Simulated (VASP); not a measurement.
# MnF2 (P4_2/mnm) in VASP: further runs

MnF2 is run at these levels: LDA; tasks: single point.

Program: VASP 6.6.1. These are calculated values, not measurements. Logs are shortened: lines on timing, memory, paths and dates and some standing lists are left out, and cuts for length are marked.

### Step 1. The cell of the first run

It takes space group P4_2/mnm (No. 136, tetragonal). Conventional cell: a = 4.874 Å, b = 4.874 Å, c = 3.311 Å, α = 90.00°, β = 90.00°, γ = 90.00°. Within 2.8 Å of Mn (site symmetry mmm) lie 6 F at 2.10 to 2.13 Å. F (site symmetry m2m) has 3 Mn at 2.10 to 2.13 Å and 1 F at 2.68 Å within 2.8 Å.

### Step 2. Single point, LDA, collinear spin, antiferromagnetic start

Contents of INCAR:

```
SYSTEM = MnF2
  PREC = Accurate
  ENCUT = 520
  EDIFF = 1E-7
  ISMEAR = -1
  SIGMA = 0.05
  LREAL = .False.
  LASPH = .True.
  NELM = 150
  ALGO = Normal
  ISIF = 2
  LWAVE = .False.
  LCHARG = .False.
  ISPIN = 2
  MAGMOM = 4.5 -4.5 4.5 -4.5 0 0 0 0 0 0 0 0
  LORBIT = 11
  LMAXMIX = 4
  GGA = CA
  NBANDS = 70
  KPAR = 4
```

Contents of KPOINTS:

```
Automatic mesh
0
Gamma
  5 5 5
  0 0 0
```

Contents of POSCAR:

```
MnF2
1.0
    4.8738000000      0.0000000000      0.0000000000
    0.0000000000      4.8738000000      3.3107000000
    0.0000000000     -4.8738000000      3.3107000000
Mn F
4 8
Direct
    0.0000000000      0.0000000000      0.0000000000
    0.0000000000      0.5000000000      0.5000000000
    0.5000000000      0.5000000000      0.0000000000
    0.5000000000      0.0000000000      0.5000000000
    0.3053000000      0.1526500000      0.8473500000
    0.3053000000      0.6526500000      0.3473500000
    0.1947000000      0.6526500000      0.8473500000
    0.1947000000      0.1526500000      0.3473500000
    0.6947000000      0.3473500000      0.6526500000
    0.6947000000      0.8473500000      0.1526500000
    0.8053000000      0.3473500000      0.1526500000
    0.8053000000      0.8473500000      0.6526500000
```

Potentials or basis: VASP PAW LDA potentials, release 64 (Mn_pv, F).

Started as:

```
> cat potpaw_LDA.64/Mn_pv/POTCAR potpaw_LDA.64/F/POTCAR > POTCAR
> mpirun -np 4 vasp_std > vasp.out
```

OUTCAR:

```text
SYSTEM = MnF2
   PREC = Accurate
   ENCUT = 520
   EDIFF = 1E-7
   ISMEAR = -1
   LREAL = .False.
   LASPH = .True.
   NELM = 150
   ISIF = 2
   ISPIN = 2
   LORBIT = 11
   GGA = CA

 ion  position               nearest neighbor table
   1  0.000  0.000  0.000-   5 2.10  10 2.10   8 2.13   7 2.13  11 2.13  12 2.13
   2  0.000  0.500  0.500-   6 2.10   9 2.10   8 2.13   7 2.13  11 2.13  12 2.13
   3  0.500  0.500  0.000-   7 2.10  11 2.10   5 2.13   9 2.13  10 2.13   6 2.13
   4  0.500  0.000  0.500-   8 2.10  12 2.10   5 2.13   9 2.13  10 2.13   6 2.13
   5  0.305  0.153  0.847-   1 2.10   3 2.13   4 2.13
   6  0.305  0.653  0.347-   2 2.10   3 2.13   4 2.13
   7  0.195  0.653  0.847-   3 2.10   2 2.13   1 2.13
   8  0.195  0.153  0.347-   4 2.10   2 2.13   1 2.13
   9  0.695  0.347  0.653-   2 2.10   3 2.13   4 2.13
  10  0.695  0.847  0.153-   1 2.10   3 2.13   4 2.13
  11  0.805  0.347  0.153-   3 2.10   2 2.13   1 2.13
  12  0.805  0.847  0.653-   4 2.10   2 2.13   1 2.13

  LATTYP: Found a base centered orthorhombic cell.
 ALAT       =     6.6214000000
 B/A-ratio  =     1.4721358021
 C/A-ratio  =     0.7360679010

  Lattice vectors:

 A1 = (   0.0000000000,   4.8738000000,   3.3107000000)
 A2 = (   0.0000000000,  -4.8738000000,   3.3107000000)
 A3 = (   4.8738000000,   0.0000000000,   0.0000000000)

Analysis of symmetry for initial positions (statically):
=====================================================================
 Subroutine PRICEL returns following result:

  LATTYP: Found a simple tetragonal cell.
 ALAT       =     4.8738000000
 C/A-ratio  =     0.6792851574
[... 12 lines left out ...]
 Subroutine GETGRP returns: Found  8 space group operations
 (whereof  4 operations were pure point group operations)
 out of a pool of  8 trial point group operations.

The static configuration has the point symmetry C_2h.
 The point group associated with its full space group is D_2h.

Analysis of symmetry for dynamics (positions and initial velocities):
=====================================================================
 Subroutine PRICEL returns following result:

  LATTYP: Found a simple tetragonal cell.
 ALAT       =     4.8738000000
 C/A-ratio  =     0.6792851574
[... 12 lines left out ...]
 Subroutine GETGRP returns: Found  8 space group operations
 (whereof  4 operations were pure point group operations)
 out of a pool of  8 trial point group operations.

The dynamic configuration has the point symmetry C_2h.
 The point group associated with its full space group is D_2h.

Analysis of structural, dynamic, and magnetic symmetry:
=====================================================================
 Subroutine PRICEL returns following result:

  LATTYP: Found a simple tetragonal cell.
 ALAT       =     4.8738000000
 C/A-ratio  =     0.6792851574
[... 12 lines left out ...]
 Subroutine GETGRP returns: Found  4 space group operations
 (whereof  2 operations were pure point group operations)
 out of a pool of  8 trial point group operations.

The overall configuration has the point symmetry S_2 .
 The point group associated with its full space group is C_2h.

 Subroutine INISYM returns: Found  4 space group operations
 (whereof  2 operations are pure point group operations),
 and found     2 'primitive' translations

----------------------------------------------------------------------------------------

                                     Primitive cell

  volume of cell :      78.6421

  direct lattice vectors                    reciprocal lattice vectors
    -4.873800000  0.000000000  0.000000000    -0.205178711  0.000000000  0.000000000
     0.000000000 -4.873800000  0.000000000     0.000000000 -0.205178711  0.000000000
     0.000000000  0.000000000  3.310700000     0.000000000  0.000000000  0.302050926

  length of vectors
     4.873800000  4.873800000  3.310700000     0.205178711  0.205178711  0.302050926

  position of ions in fractional coordinates (direct lattice)
     0.000000000  0.000000000  0.000000000
     0.500000000  0.500000000  0.500000000
     0.694700000  0.694700000  0.000000000
     0.805300000  0.194700000  0.500000000
     0.305300000  0.305300000  0.000000000
     0.194700000  0.805300000  0.500000000

  ion indices of the primitive-cell ions
   primitive index   ion index
                 1           1
                 2           3
                 3           5
                 4           7
                 5          10
                 6          11

----------------------------------------------------------------------------------------

 KPOINTS: Automatic mesh

Automatic generation of k-mesh.
[... 72 lines left out ...]
   ISIF   =      2    stress and relaxation
   ISYM   =      2    0-nonsym 1-usesym 2-fastsym
   POTIM  = 0.5000    time-step for ionic-motion
   TEBEG  =    0.0;   TEEND  =   0.0 temperature during run
   PSTRESS=    0.0 pullay stress
   NELECT =     108.0000    total number of electrons
   NUPDOWN=      -1.0000    fix difference up-down
   EMIN   =  10.00;   EMAX   =-10.00  energy-range for DOS
   EFERMI =   0.00;   METHOD = LEGACY
   ISMEAR =    -1;   SIGMA  =   0.05  broadening in eV -4-tet -1-fermi 0-gaus
   EFERMI_NEDOS =   21; number of points for ismear=-14 and -15
   IALGO  =     38    algorithm
   IMIX   =      4    mixing-type and parameters
     AMIX     =   0.40;   BMIX     =  1.00
     AMIX_MAG =   1.60;   BMIX_MAG =  1.00
  volume/ion in A,a.u.               =      13.11        88.45
  Fermi-wavevector in a.u.,A,eV,Ry     =   1.444290  2.729312 28.381385  2.085973
  Thomas-Fermi vector in A             =   2.562601
   LORBIT       =     11    0 simple, 1 ext, 2 COOP (PROOUT), +10 PAW based schemes
   GGA     = CA    functional components
   LHFCALC =     F    Hartree Fock is set to
   AEXX    =    0.0000 exact exchange contribution
   IVDW    =     0    specifies the selected vdW correction
   LEPSILON=     F    determine dielectric tensor
   LRPA    =     F    only Hartree local field effects (RPA)
 spin polarized calculation
  energy-cutoff  :      520.00
  volume of cell :      157.28
 maximum number of plane-waves:      4253
   NGX = 19   NGY = 21   NGZ = 21

 number of electron     107.9999950 magnetization       0.0000000

 number of electron     107.9999950 magnetization      -0.0000000

 Free energy of the ion-electron system (eV)
  ---------------------------------------------------
  ext. energy  EPLUGINS =         0.00000000
  ---------------------------------------------------
  free energy    TOTEN  =       -83.49439151 eV

  energy without entropy =      -83.49439143  energy(sigma->0) =      -83.49439147

 E-fermi :   3.6128     XC(G=0): -10.4844

 val. band max:        2.9057965803   @ k =   0.0000  -0.0000   0.4000
 cond. band min:       4.2481180257   @ k =   0.0000   0.0000   0.0000
 fundamental gap:      1.3423214454
 Fermi energy:         3.6127975891

 spin component 1

 k-point     1 :       0.0000    0.0000    0.0000
  band No.  band energies     occupation
      1     -46.5625      1.00000
      2     -46.5625      1.00000
      3     -46.5106      1.00000
      4     -46.5082      1.00000
      5     -46.5045      1.00000
      6     -46.5011      1.00000
[... 1645 lines left out ...]
     65       7.6056      0.00000
     66       8.0883      0.00000

 [... further k-points ...]

 spin component 2

 k-point     1 :       0.0000    0.0000    0.0000
  band No.  band energies     occupation
      1     -46.5625      1.00000
      2     -46.5625      1.00000
      3     -46.5106      1.00000
      4     -46.5082      1.00000
      5     -46.5045      1.00000
      6     -46.5011      1.00000
[... 1645 lines left out ...]
     65       7.6056      0.00000
     66       8.0883      0.00000

 [... further k-points ...]

 [bands above 66 left out]

------------------------ aborting loop because EDIFF is reached ----------------------------------------

  FORCE on cell =-STRESS in cart. coord.  units (eV):
  Direction    XX          YY          ZZ          XY          YZ          ZX
  --------------------------------------------------------------------------------------
  -------------------------------------------------------------------------------------
  Total       -6.0483750     -6.0469804     -7.0941092      0.0000000      0.1548998      0.0000000
  in kB      -61.6118234    -61.5976172    -72.2642033      0.0000000      1.5778882      0.0000000
  external PRESSURE =     -65.1578813 kB  Pullay stress =       0.0000000 kB

 VOLUME and BASIS-vectors are now :
 -----------------------------------------------------------------------------
  energy-cutoff  :      520.00
  volume of cell :      157.28
      direct lattice vectors                 reciprocal lattice vectors
     4.873800000  0.000000000  0.000000000     0.205178711  0.000000000  0.000000000
     0.000000000  4.873800000  3.310700000     0.000000000  0.102589355  0.151025463
     0.000000000 -4.873800000  3.310700000     0.000000000 -0.102589355  0.151025463

 POSITION                                       TOTAL-FORCE (eV/Angst)
 -----------------------------------------------------------------------------------
      0.00000      0.00000      0.00000        -0.000000      0.000000     -0.000000
      0.00000      0.00000      3.31070        -0.000000      0.000000     -0.000000
      2.43690      2.43690      1.65535        -0.000000      0.000000     -0.000000
      2.43690     -2.43690      1.65535        -0.000000      0.000000     -0.000000
      1.48797     -3.38583      3.31070         0.013165      0.012550     -0.056548
      1.48797      1.48797      3.31070         0.013165      0.012550     -0.056548
      0.94893     -0.94893      4.96605        -0.013165      0.012550     -0.056548
      0.94893     -0.94893      1.65535        -0.013165      0.012550     -0.056548
      3.38583     -1.48797      3.31070        -0.013165     -0.012550      0.056548
      3.38583      3.38583      3.31070        -0.013165     -0.012550      0.056548
      3.92487      0.94893      1.65535         0.013165     -0.012550      0.056548
      3.92487      0.94893      4.96605         0.013165     -0.012550      0.056548
 -----------------------------------------------------------------------------------
    total drift:                                0.000000     -0.000000      0.000000

  FREE ENERGIE OF THE ION-ELECTRON SYSTEM (eV)
  ---------------------------------------------------
  free  energy   TOTEN  =       -83.4943915094 eV

  energy  without entropy=      -83.4943914330  energy(sigma->0) =      -83.49439147

 total charge

# of ion       s       p       d       tot
------------------------------------------
    1        0.170   6.149   4.960  11.279
    2        0.170   6.149   4.960  11.279
    3        0.170   6.149   4.960  11.279
    4        0.170   6.149   4.960  11.279
    5        1.726   4.333   0.000   6.059
    6        1.726   4.333   0.000   6.059
    7        1.726   4.333   0.000   6.059
    8        1.726   4.333   0.000   6.059
    9        1.726   4.333   0.000   6.059
   10        1.726   4.333   0.000   6.059
   11        1.726   4.333   0.000   6.059
   12        1.726   4.333   0.000   6.059
--------------------------------------------------
tot         14.490  59.262  19.839  93.590

 magnetization (x)

# of ion       s       p       d       tot
------------------------------------------
    1        0.015   0.013   4.473   4.501
    2       -0.015  -0.013  -4.473  -4.501
    3        0.015   0.013   4.473   4.501
    4       -0.015  -0.013  -4.473  -4.501
    5        0.003   0.028   0.000   0.030
    6       -0.003  -0.028   0.000  -0.030
    7        0.003   0.028   0.000   0.030
    8       -0.003  -0.028   0.000  -0.030
    9       -0.003  -0.028   0.000  -0.030
   10        0.003   0.028   0.000   0.030
   11        0.003   0.028   0.000   0.030
   12       -0.003  -0.028   0.000  -0.030
--------------------------------------------------
tot          0.000   0.000   0.000   0.000
```

Wall time 3.3 min (4 MPI ranks of Intel Xeon Platinum 8259CL at 2.50GHz (Skylake/Cascade Lake), shared host); peak memory 0.62 GiB.

Results:

| Property | Result |
| --- | --- |
| Free energy | -83.4944 eV |
| Pressure | -6.5 GPa |
| Largest force | 0.059 eV/Å |
| Band gap on the k mesh | 1.34 eV |
| Net moment | 0.00 μB per cell |
| Site moments | Mn +4.50, -4.50; F +0.03, -0.03 μB |
| Valence electrons inside the program's atomic spheres | Mn 11.28; F 6.06 |

Forces on the atoms (eV/Å):
```
Mn   0.000  0.000  0.000
Mn   0.000  0.000  0.000
Mn   0.000  0.000  0.000
Mn   0.000  0.000  0.000
F    0.013  0.013 -0.057
F    0.013  0.013 -0.057
F   -0.013  0.013 -0.057
F   -0.013  0.013 -0.057
F   -0.013 -0.013  0.057
F   -0.013 -0.013  0.057
F    0.013 -0.013  0.057
F    0.013 -0.013  0.057
```

### Step 3. Single point, LDA, collinear spin, ferrimagnetic start

Contents of INCAR:

```
SYSTEM = MnF2
ALGO = Normal
EDIFF = 1E-7
ENCUT = 520
GGA = CA
ISIF = 2
ISMEAR = -1
ISPIN = 2
KPAR = 4
LASPH = .True.
LCHARG = .False.
LMAXMIX = 4
LORBIT = 11
LREAL = .False.
LWAVE = .False.
MAGMOM = 4.5 4.5 4.5 -4.5 0 0 0 0 0 0 0 0
NBANDS = 70
NELM = 150
PREC = Accurate
SIGMA = 0.05
```

Contents of KPOINTS:

```
k-points
0
Gamma
  5 5 5
  0 0 0
```

POSCAR is that of step 2.

Potentials or basis: VASP PAW LDA potentials, release 64 (Mn_pv, F).

Started as:

```
> cat potpaw_LDA.64/Mn_pv/POTCAR potpaw_LDA.64/F/POTCAR > POTCAR
> mpirun -np 4 vasp_std > vasp.out
```

Wall time 2.5 min (4 MPI ranks of Intel Xeon 6975P-C (Granite Rapids), shared host); peak memory 0.61 GiB.

The run converged. Its results:

| Property | Result |
| --- | --- |
| Free energy | -83.4762 eV |
| Pressure | -6.4 GPa |
| Largest force | 0.081 eV/Å |
| Band gap on the k mesh | 1.17 eV |
| Net moment | 10.00 μB per cell |
| Site moments | Mn +4.52, +4.54, -4.47; F +0.03, +0.09 μB |
| Valence electrons inside the program's atomic spheres | Mn 11.28; F 6.06 |

Forces on the atoms (eV/Å):
```
Mn   0.000  0.000  0.000
Mn   0.000  0.000  0.000
Mn   0.000  0.000  0.000
Mn   0.000  0.000  0.000
F    0.024  0.025 -0.073
F    0.024  0.025  0.073
F   -0.011  0.019  0.000
F    0.034 -0.044  0.000
F   -0.024 -0.025 -0.073
F   -0.024 -0.025  0.073
F    0.011 -0.019  0.000
F   -0.034  0.044  0.000
```

Stress tensor (GPa, compression positive):
```
-6.02 -0.01  0.00
-0.01 -6.02  0.00
 0.00  0.00 -7.21
```

Levels at points of the mesh, in eV from the valence-band top:
Spin up:
```
           k point  band 57  band 58  band 59  band 60  band 61  band 62
(0.00, 0.00, 0.00)    -0.41    -0.15     0.00     1.17     1.89     1.97
```
Spin down:
```csv
k point,band 45,band 46,band 47,band 48,band 49,band 50,band 51,band 52,band 53,band 54
"(0.00, 0.00, 0.00)",-1.93,-1.81,-1.76,-0.75,-0.70,1.39,1.55,1.64,1.70,1.93
```
